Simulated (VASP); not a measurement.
# ZrBeB (P-6m2) in VASP: notebook

One crystal, ZrBeB, is run at these levels: PBEsol; tasks: single point, relaxation of cell and atoms.

Everything below comes from runs of VASP 6.6.1. Logs are shortened: lines on timing, memory, paths and dates and some standing lists are left out, and cuts for length are marked.

**1. The crystal as given**

It takes space group P-6m2 (No. 187, hexagonal). The conventional cell has a = 3.395 Å, b = 3.395 Å, c = 3.451 Å, α = 90.00°, β = 90.00°, γ = 120.00°. Zr (site symmetry -6m2) has 6 Be at 2.61 Å and 6 B at 2.61 Å as nearest neighbours. Be (site symmetry -6m2) is surrounded by 3 B at 1.96 Å. B (site symmetry -6m2) has 3 Be at 1.96 Å as nearest neighbours.

The cell comes from a database or a generator and needn't be the stable form of this composition.

**2. Single point, PBEsol**

INCAR

```
SYSTEM = ZrBeB
  PREC = Accurate
  ENCUT = 520
  EDIFF = 1E-6
  ISMEAR = 0
  SIGMA = 0.1
  LREAL = .FALSE.
  LASPH = .TRUE.
  NELM = 100
  ALGO = Normal
  ISIF = 2
  LWAVE = .FALSE.
  LCHARG = .FALSE.
  GGA = PS
  NBANDS = 16
```

KPOINTS

```
Automatic mesh
0
G
  15 15 12
  0 0 0
```

POSCAR

```
ZrBeB
1.0
    3.3950385506      0.0000000000      0.0000000000
   -1.6975192753      2.9401896317      0.0000000000
    0.0000000000      0.0000000000      3.4509481573
Zr Be B
1 1 1
Direct
    0.0000000000      0.0000000000      0.0000000000
    0.3333333333      0.6666666667      0.5000000000
    0.6666666667      0.3333333333      0.5000000000
```

Potentials or basis: VASP PAW PBE potentials, release 64 (Zr_sv, Be, B).

Launch:

```
$ cat potpaw_PBE.64/Zr_sv/POTCAR potpaw_PBE.64/Be/POTCAR potpaw_PBE.64/B/POTCAR > POTCAR
$ mpirun -np 1 vasp_std > vasp.out
```

OUTCAR:

```text
SYSTEM = ZrBeB
   PREC = Accurate
   ENCUT = 520
   EDIFF = 1E-6
   ISMEAR = 0
   LREAL = .FALSE.
   LASPH = .TRUE.
   NELM = 100
   ISIF = 2
   GGA = PS

 ion  position               nearest neighbor table
   1  0.000  0.000  0.000-   2 2.61   3 2.61   2 2.61   3 2.61   3 2.61   3 2.61   2 2.61   2 2.61
                             3 2.61   3 2.61   2 2.61   2 2.61
   2  0.333  0.667  0.500-   3 1.96   3 1.96   3 1.96   1 2.61   1 2.61   1 2.61   1 2.61   1 2.61
                             1 2.61
   3  0.667  0.333  0.500-   2 1.96   2 1.96   2 1.96   1 2.61   1 2.61   1 2.61   1 2.61   1 2.61
                             1 2.61

  LATTYP: Found a hexagonal cell.
 ALAT       =     3.3950385506
 C/A-ratio  =     1.0164680329

  Lattice vectors:

 A1 = (   3.3950385506,   0.0000000000,   0.0000000000)
 A2 = (  -1.6975192753,   2.9401896317,   0.0000000000)
 A3 = (   0.0000000000,   0.0000000000,   3.4509481573)

Analysis of symmetry for initial positions (statically):
=====================================================================
 Subroutine PRICEL returns:
 Original cell was already a primitive cell.

 Routine SETGRP: Setting up the symmetry group for a
 hexagonal supercell.

 Subroutine GETGRP returns: Found 12 space group operations
 (whereof 12 operations were pure point group operations)
 out of a pool of 24 trial point group operations.

The static configuration has the point symmetry D_3h.

Analysis of symmetry for dynamics (positions and initial velocities):
=====================================================================
 Subroutine PRICEL returns:
 Original cell was already a primitive cell.

 Routine SETGRP: Setting up the symmetry group for a
 hexagonal supercell.

 Subroutine GETGRP returns: Found 12 space group operations
 (whereof 12 operations were pure point group operations)
 out of a pool of 24 trial point group operations.

The dynamic configuration has the point symmetry D_3h.

 Subroutine INISYM returns: Found 12 space group operations
 (whereof 12 operations are pure point group operations),
 and found     1 'primitive' translations

----------------------------------------------------------------------------------------

                                     Primitive cell

  volume of cell :      34.4476

  direct lattice vectors                    reciprocal lattice vectors
     3.395038551  0.000000000  0.000000000     0.294547465  0.170057058  0.000000000
[... 91 lines left out ...]
   NSW    =      0    number of steps for IOM
   IBRION =     -1    ionic relax: 0-MD 1-quasi-New 2-CG
   NFREE  =      0    steps in history (QN), initial steepest desc. (CG)
   ISIF   =      2    stress and relaxation
   ISYM   =      2    0-nonsym 1-usesym 2-fastsym
   POTIM  = 0.5000    time-step for ionic-motion
   TEBEG  =    0.0;   TEEND  =   0.0 temperature during run
   PSTRESS=    0.0 pullay stress
   NELECT =      17.0000    total number of electrons
   NUPDOWN=      -1.0000    fix difference up-down
   EMIN   =  10.00;   EMAX   =-10.00  energy-range for DOS
   EFERMI =   0.00;   METHOD = LEGACY
   ISMEAR =     0;   SIGMA  =   0.10  broadening in eV -4-tet -1-fermi 0-gaus
   EFERMI_NEDOS =   21; number of points for ismear=-14 and -15
   IALGO  =     38    algorithm
   IMIX   =      4    mixing-type and parameters
     AMIX     =   0.40;   BMIX     =  1.00
     AMIX_MAG =   1.60;   BMIX_MAG =  1.00
  volume/ion in A,a.u.               =      11.48        77.49
  Fermi-wavevector in a.u.,A,eV,Ry     =   1.293714  2.444765 22.772019  1.673696
  Thomas-Fermi vector in A             =   2.425342
   LORBIT       =      0    0 simple, 1 ext, 2 COOP (PROOUT), +10 PAW based schemes
   GGA     = PS    functional components
   LHFCALC =     F    Hartree Fock is set to
   AEXX    =    0.0000 exact exchange contribution
   IVDW    =     0    specifies the selected vdW correction
   LEPSILON=     F    determine dielectric tensor
   LRPA    =     F    only Hartree local field effects (RPA)
 non-spin polarized calculation
 Gauss-broadening in eV      SIGMA  =   0.10
  energy-cutoff  :      520.00
  volume of cell :       34.45
 maximum number of plane-waves:       948
 NGX is ok and might be reduce to    28
   NGX = 13   NGY = 13   NGZ = 13

 number of electron      17.0000000 magnetization

 Free energy of the ion-electron system (eV)
  ---------------------------------------------------
  ext. energy  EPLUGINS =         0.00000000
  ---------------------------------------------------
  free energy    TOTEN  =       -21.95796444 eV

  energy without entropy =      -21.95133806  energy(sigma->0) =      -21.95465125

 E-fermi :   7.9721     XC(G=0): -11.7595

 val. band max:        7.9677944823   @ k =   0.3333   0.3333   0.1667
 cond. band min:       7.9778379191   @ k =   0.3333   0.0667   0.0833
 fundamental gap:      0.0100434369
 Fermi energy:         7.9720740996

 k-point     1 :       0.0000    0.0000    0.0000
  band No.  band energies     occupation
      1     -39.6131      2.00000
      2     -17.6552      2.00000
      3     -17.4794      2.00000
      4     -17.4794      2.00000
      5      -1.1889      2.00000
      6       7.0868      2.00000
[... 433 lines left out ...]
      3     -17.7089      2.00000
      4     -17.5685      2.00000
      5       1.8527      2.00000
      6       3.5417      2.00000
[... 8 lines left out ...]
     15      18.9151      0.00000
     16      19.1926      0.00000

 [... further k-points ...]

------------------------ aborting loop because EDIFF is reached ----------------------------------------

  FORCE on cell =-STRESS in cart. coord.  units (eV):
  Direction    XX          YY          ZZ          XY          YZ          ZX
  --------------------------------------------------------------------------------------
  -------------------------------------------------------------------------------------
  Total        0.0598011      0.0598011      0.0509889      0.0000000      0.0000000      0.0000000
  in kB        2.7813849      2.7813849      2.3715270      0.0000000      0.0000000      0.0000000
  external PRESSURE =       2.6447656 kB  Pullay stress =       0.0000000 kB

 VOLUME and BASIS-vectors are now :
 -----------------------------------------------------------------------------
  energy-cutoff  :      520.00
  volume of cell :       34.45
      direct lattice vectors                 reciprocal lattice vectors
     3.395038551  0.000000000  0.000000000     0.294547465  0.170057058  0.000000000
    -1.697519275  2.940189632  0.000000000     0.000000000  0.340114117  0.000000000
     0.000000000  0.000000000  3.450948157     0.000000000  0.000000000  0.289775434

 POSITION                                       TOTAL-FORCE (eV/Angst)
 -----------------------------------------------------------------------------------
      0.00000      0.00000      0.00000         0.000000      0.000000      0.000000
     -0.00000      1.96013      1.72547         0.000000      0.000000      0.000000
      1.69752      0.98006      1.72547        -0.000000      0.000000      0.000000
 -----------------------------------------------------------------------------------
    total drift:                               -0.000000      0.000000      0.000000

  FREE ENERGIE OF THE ION-ELECTRON SYSTEM (eV)
  ---------------------------------------------------
  free  energy   TOTEN  =       -21.9579644413 eV

  energy  without entropy=      -21.9513380627  energy(sigma->0) =      -21.95465125
```

OSZICAR:

```text
N       E                     dE             d eps       ncg     rms          rms(c)
DAV:   1     0.944493421095E+02    0.94449E+02   -0.83455E+03  6048   0.100E+03
DAV:   2    -0.208524320170E+02   -0.11530E+03   -0.10934E+03  7856   0.273E+02
DAV:   3    -0.249351265558E+02   -0.40827E+01   -0.40528E+01  9984   0.439E+01
DAV:   4    -0.249814496518E+02   -0.46323E-01   -0.46308E-01  7088   0.469E+00
DAV:   5    -0.249824436024E+02   -0.99395E-03   -0.99394E-03  9096   0.471E-01    0.175E+01
DAV:   6    -0.220129570942E+02    0.29695E+01   -0.43329E+00  7272   0.161E+01    0.653E+00
DAV:   7    -0.219643886583E+02    0.48568E-01   -0.42690E-01  8208   0.428E+00    0.297E+00
DAV:   8    -0.219601081619E+02    0.42805E-02   -0.83839E-02  7712   0.176E+00    0.487E-01
DAV:   9    -0.219595748702E+02    0.53329E-03   -0.15529E-02  7048   0.814E-01    0.245E-01
DAV:  10    -0.219580302479E+02    0.15446E-02   -0.46330E-03  7008   0.595E-01    0.518E-02
DAV:  11    -0.219579794211E+02    0.50827E-04   -0.24512E-04  7280   0.145E-01    0.193E-02
DAV:  12    -0.219579651253E+02    0.14296E-04   -0.37746E-05  7448   0.502E-02    0.153E-02
DAV:  13    -0.219579644413E+02    0.68397E-06   -0.39342E-06  7248   0.166E-02
   1 F= -.21957964E+02 E0= -.21954651E+02  d E =-.662638E-02
```

Run time: 43 s. Hardware: 1 thread of Intel Xeon 6975P-C (Granite Rapids), shared host; peak memory 0.24 GiB.

What came out:

* Free energy: -21.9580 eV
* Pressure: 0.3 GPa
* Band gap on the k mesh: none (metal or under the smearing width)

Caveat: the PAW data sets were made with another functional, which shifts forces and pressure a little.

**3. Relaxation of cell and atoms, PBEsol**

This run uses another cell than the first one, of 11.76 Å³/atom, 1.024 times its volume.

INCAR

```
SYSTEM = ZrBeB
PREC = Accurate
ENCUT = 600
EDIFF = 1E-6
ISMEAR = 0
SIGMA = 0.1
LREAL = .False.
LASPH = .True.
NELM = 100
ALGO = Fast
ISIF = 3
LWAVE = .False.
LCHARG = .False.
GGA = PS
IBRION = 2
NSW = 100
EDIFFG = -0.005
```

KPOINTS

```
regular mesh
0
Gamma
  15 15 12
  0 0 0
```

POSCAR

```
ZrBeB
1.0
    3.4132671131      0.0000000000      0.0000000000
   -1.7066335565      2.9559760298      0.0000000000
    0.0000000000      0.0000000000      3.4960231300
Zr Be B
1 1 1
Direct
    0.0000000000      0.0000000000      0.0000000000
    0.3333333300      0.6666666700      0.5000000000
    0.6666666700      0.3333333300      0.5000000000
```

Potentials or basis: VASP PAW PBE potentials, release 64 (Zr_sv, Be, B).

Launch:

```
$ cat potpaw_PBE.64/Zr_sv/POTCAR potpaw_PBE.64/Be/POTCAR potpaw_PBE.64/B/POTCAR > POTCAR
$ mpirun -np 1 vasp_std > vasp.out
```

OUTCAR:

```text
SYSTEM = ZrBeB
   PREC = Accurate
   ENCUT = 600
   EDIFF = 1E-6
   ISMEAR = 0
   LREAL = .False.
   LASPH = .True.
   NELM = 100
   ISIF = 3
   GGA = PS
   IBRION = 2
   NSW = 100
   EDIFFG = -0.005

 ion  position               nearest neighbor table
   1  0.000  0.000  0.000-   2 2.63   3 2.63   2 2.63   3 2.63   2 2.63   2 2.63   3 2.63   3 2.63
                             3 2.63   3 2.63   2 2.63   2 2.63
   2  0.333  0.667  0.500-   3 1.97   3 1.97   3 1.97   1 2.63   1 2.63   1 2.63   1 2.63   1 2.63
                             1 2.63
   3  0.667  0.333  0.500-   2 1.97   2 1.97   2 1.97   1 2.63   1 2.63   1 2.63   1 2.63   1 2.63
                             1 2.63

  LATTYP: Found a hexagonal cell.
 ALAT       =     3.4132671131
 C/A-ratio  =     1.0242453972

  Lattice vectors:

 A1 = (   3.4132671131,   0.0000000000,   0.0000000000)
 A2 = (  -1.7066335565,   2.9559760298,   0.0000000000)
 A3 = (   0.0000000000,   0.0000000000,   3.4960231300)

Analysis of symmetry for initial positions (statically):
=====================================================================
 Subroutine PRICEL returns:
 Original cell was already a primitive cell.

 Routine SETGRP: Setting up the symmetry group for a
 hexagonal supercell.

 Subroutine GETGRP returns: Found 12 space group operations
 (whereof 12 operations were pure point group operations)
 out of a pool of 24 trial point group operations.

The static configuration has the point symmetry D_3h.

Analysis of symmetry for dynamics (positions and initial velocities):
=====================================================================
 Subroutine PRICEL returns:
 Original cell was already a primitive cell.

 Routine SETGRP: Setting up the symmetry group for a
 hexagonal supercell.

 Subroutine GETGRP returns: Found 12 space group operations
 (whereof 12 operations were pure point group operations)
 out of a pool of 24 trial point group operations.

The dynamic configuration has the point symmetry D_3h.

[... 158 lines left out ...]
  --------------------------------------------------------------------------------------
  -------------------------------------------------------------------------------------
  Total       -0.7200984     -0.7200984     -1.0630799     -0.0000000     -0.0000000      0.0000000
  in kB      -32.7082232    -32.7082232    -48.2870877     -0.0000000     -0.0000000      0.0000000
  external PRESSURE =     -37.9011780 kB  Pullay stress =       0.0000000 kB
[... 92 lines left out ...]
  FREE ENERGIE OF THE ION-ELECTRON SYSTEM (eV)
  ---------------------------------------------------
  free  energy   TOTEN  =       -21.9587482289 eV

  energy  without entropy=      -21.9520222184  energy(sigma->0) =      -21.95538522

[... ionic steps 4 to 8 ...]

--------------------------------------- Ionic step        9  -------------------------------------------

 number of electron      17.0000000 magnetization

------------------------ aborting loop because EDIFF is reached ----------------------------------------
[... 69 lines left out ...]
--------------------------------------- Ionic step       11  -------------------------------------------

 number of electron      17.0000000 magnetization

 Free energy of the ion-electron system (eV)
  ---------------------------------------------------
  ext. energy  EPLUGINS =         0.00000000
  ---------------------------------------------------
  free energy    TOTEN  =       -21.95912361 eV

  energy without entropy =      -21.95250155  energy(sigma->0) =      -21.95581258

 E-fermi :   7.9562     XC(G=0): -11.7520

 val. band max:        7.9523616303   @ k =   0.3333   0.3333   0.1667
 cond. band min:       7.9614499008   @ k =   0.3333   0.0667   0.0833
 fundamental gap:      0.0090882704
 Fermi energy:         7.9561825471

 k-point     1 :       0.0000    0.0000    0.0000
  band No.  band energies     occupation
      1     -39.6373      2.00000
      2     -17.6783      2.00000
      3     -17.5044      2.00000
      4     -17.5044      2.00000
      5      -1.2004      2.00000
      6       7.0736      2.00000
      7       7.1132      2.00000
      8       7.1132      2.00000
      9       8.7188      0.00000
     10      12.0928      0.00000
     11      12.0928      0.00000
     12      13.6797      0.00000
[... 331 lines left out ...]
 k-point    24 :       0.4000    0.2000    0.0000
  band No.  band energies     occupation
      1     -39.5834      2.00000
      2     -17.9442      2.00000
      3     -17.7322      2.00000
      4     -17.5923      2.00000
      5       1.8376      2.00000
      6       3.5265      2.00000
      7       5.3096      2.00000
      8       7.2605      2.00000
      9       9.3845      0.00000
     10       9.4557      0.00000
     11      11.7544      0.00000
     12      12.6217      0.00000

 [... further k-points ...]

------------------------ aborting loop because EDIFF is reached ----------------------------------------

  FORCE on cell =-STRESS in cart. coord.  units (eV):
  Direction    XX          YY          ZZ          XY          YZ          ZX
  --------------------------------------------------------------------------------------
  -------------------------------------------------------------------------------------
  Total       -0.0053016     -0.0053016      0.0112211     -0.0000000     -0.0000000      0.0000000
  in kB       -0.2461616     -0.2461616      0.5210119     -0.0000000     -0.0000000      0.0000000
  external PRESSURE =       0.0095629 kB  Pullay stress =       0.0000000 kB
[... 18 lines left out ...]
  FREE ENERGIE OF THE ION-ELECTRON SYSTEM (eV)
  ---------------------------------------------------
  free  energy   TOTEN  =       -21.9591236134 eV

  energy  without entropy=      -21.9525015451  energy(sigma->0) =      -21.95581258

 reached required accuracy - stopping structural energy minimisation
```

OSZICAR:

```text
N       E                     dE             d eps       ncg     rms          rms(c)
DAV:   1     0.115524931815E+03    0.11552E+03   -0.93164E+03  4536   0.149E+03
DAV:   2    -0.183235037901E+02   -0.13385E+03   -0.12860E+03  5156   0.353E+02
DAV:   3    -0.247665340729E+02   -0.64430E+01   -0.62467E+01  7420   0.721E+01
[... 93 lines left out ...]
RMM:   3    -0.219591237743E+02    0.29423E-05   -0.39395E-05  5460   0.517E-02    0.121E-02
RMM:   4    -0.219591238902E+02   -0.11587E-06   -0.79404E-06  4556   0.243E-02
  10 F= -.21959124E+02 E0= -.21955813E+02  d E =-.416584E-05
       N       E                     dE             d eps       ncg     rms          rms(c)
DAV:   1    -0.219591242761E+02   -0.50172E-06   -0.32697E-05  5012   0.710E-02    0.963E-03
RMM:   2    -0.219591236134E+02    0.66270E-06   -0.23244E-06  3106   0.167E-02
  11 F= -.21959124E+02 E0= -.21955813E+02  d E =-.388900E-05
```

CONTCAR:

```text
ZrBeB
   1.00000000000000
     3.3973786297675179   -0.0000000000002707    0.0000000000000000
    -1.6986893148342264    2.9422161996072540   -0.0000000000000000
    -0.0000000000000000   -0.0000000000000000    3.4520570810465632
  Zr              Be              B
     1     1     1
Direct
     0.0000000000000000    0.0000000000000000    0.0000000000000000
     0.3333333300000021    0.6666666699999979    0.5000000000000000
     0.6666666699999979    0.3333333300000021    0.5000000000000000

  0.00000000E+00  0.00000000E+00  0.00000000E+00
  0.00000000E+00  0.00000000E+00  0.00000000E+00
  0.00000000E+00  0.00000000E+00  0.00000000E+00
```

Run time: 4 min. Hardware: 1 thread of Intel Xeon 6975P-C (Granite Rapids), shared host; peak memory 0.27 GiB.

What came out:

```yaml
Free_energy: -21.9591 eV
Relaxed_volume: 11.50 Å³/atom
Relaxed_cell: a = 3.397 Å, b = 3.397 Å, c = 3.452 Å, α = 90.00°, β = 90.00°, γ = 120.00°
Space_group_after_relaxing_to_0.05_Å: P-6m2 (No. 187)
Energy_gained_by_relaxing: 3.4 meV/atom
Ionic_steps: 11
Pressure_after_relaxing: 0.0 GPa
Band_gap_on_the_k_mesh: none (metal or under the smearing width)
```

The path:
```tsv
step	energy change (eV)	largest force (eV/Å)	pressure (GPa)	volume (Å³)
1	0.0000	0.0000	-3.79	35.27
2	-0.0034	0.0000	3.47	33.87
3	-0.0098	0.0000	0.13	34.49
4	-0.0098	0.0000	0.06	34.50
5	-0.0102	0.0000	-0.07	34.51
6	-0.0102	0.0000	-0.07	34.52
7	-0.0102	0.0000	-0.08	34.52
8	-0.0102	0.0000	-0.09	34.52
9	-0.0102	0.0000	0.09	34.49
10	-0.0102	0.0000	0.02	34.50
11	-0.0102	0.0000	0.00	34.51
```

Final structure:
```yaml
crystal:
  lattice:
    - [3.39738, 0.00000, 0.00000]
    - [-1.69869, 2.94222, 0.00000]
    - [0.00000, 0.00000, 3.45206]
  atoms:
    - { symbol: Zr, position: [0.00000, 0.00000, 0.00000] }
    - { symbol: Be, position: [0.33333, 0.66667, 0.50000] }
    - { symbol: B, position: [0.66667, 0.33333, 0.50000] }
```

Levels at points of the mesh, in eV from the Fermi level:
| k point | band 6 | band 7 | band 8 | band 9 | band 10 | band 11 |
| --- | --- | --- | --- | --- | --- | --- |
| (0.00, 0.00, 0.00) | -0.88 | -0.84 | -0.84 | 0.76 | 4.14 | 4.14 |
| (0.00, 0.00, 0.50) | -4.88 | 0.83 | 0.83 | 1.80 | 1.80 | 2.19 |

Caveat: the PAW data sets were made with another functional, which shifts forces and pressure a little.

(Part 1 of 2 ends here.)
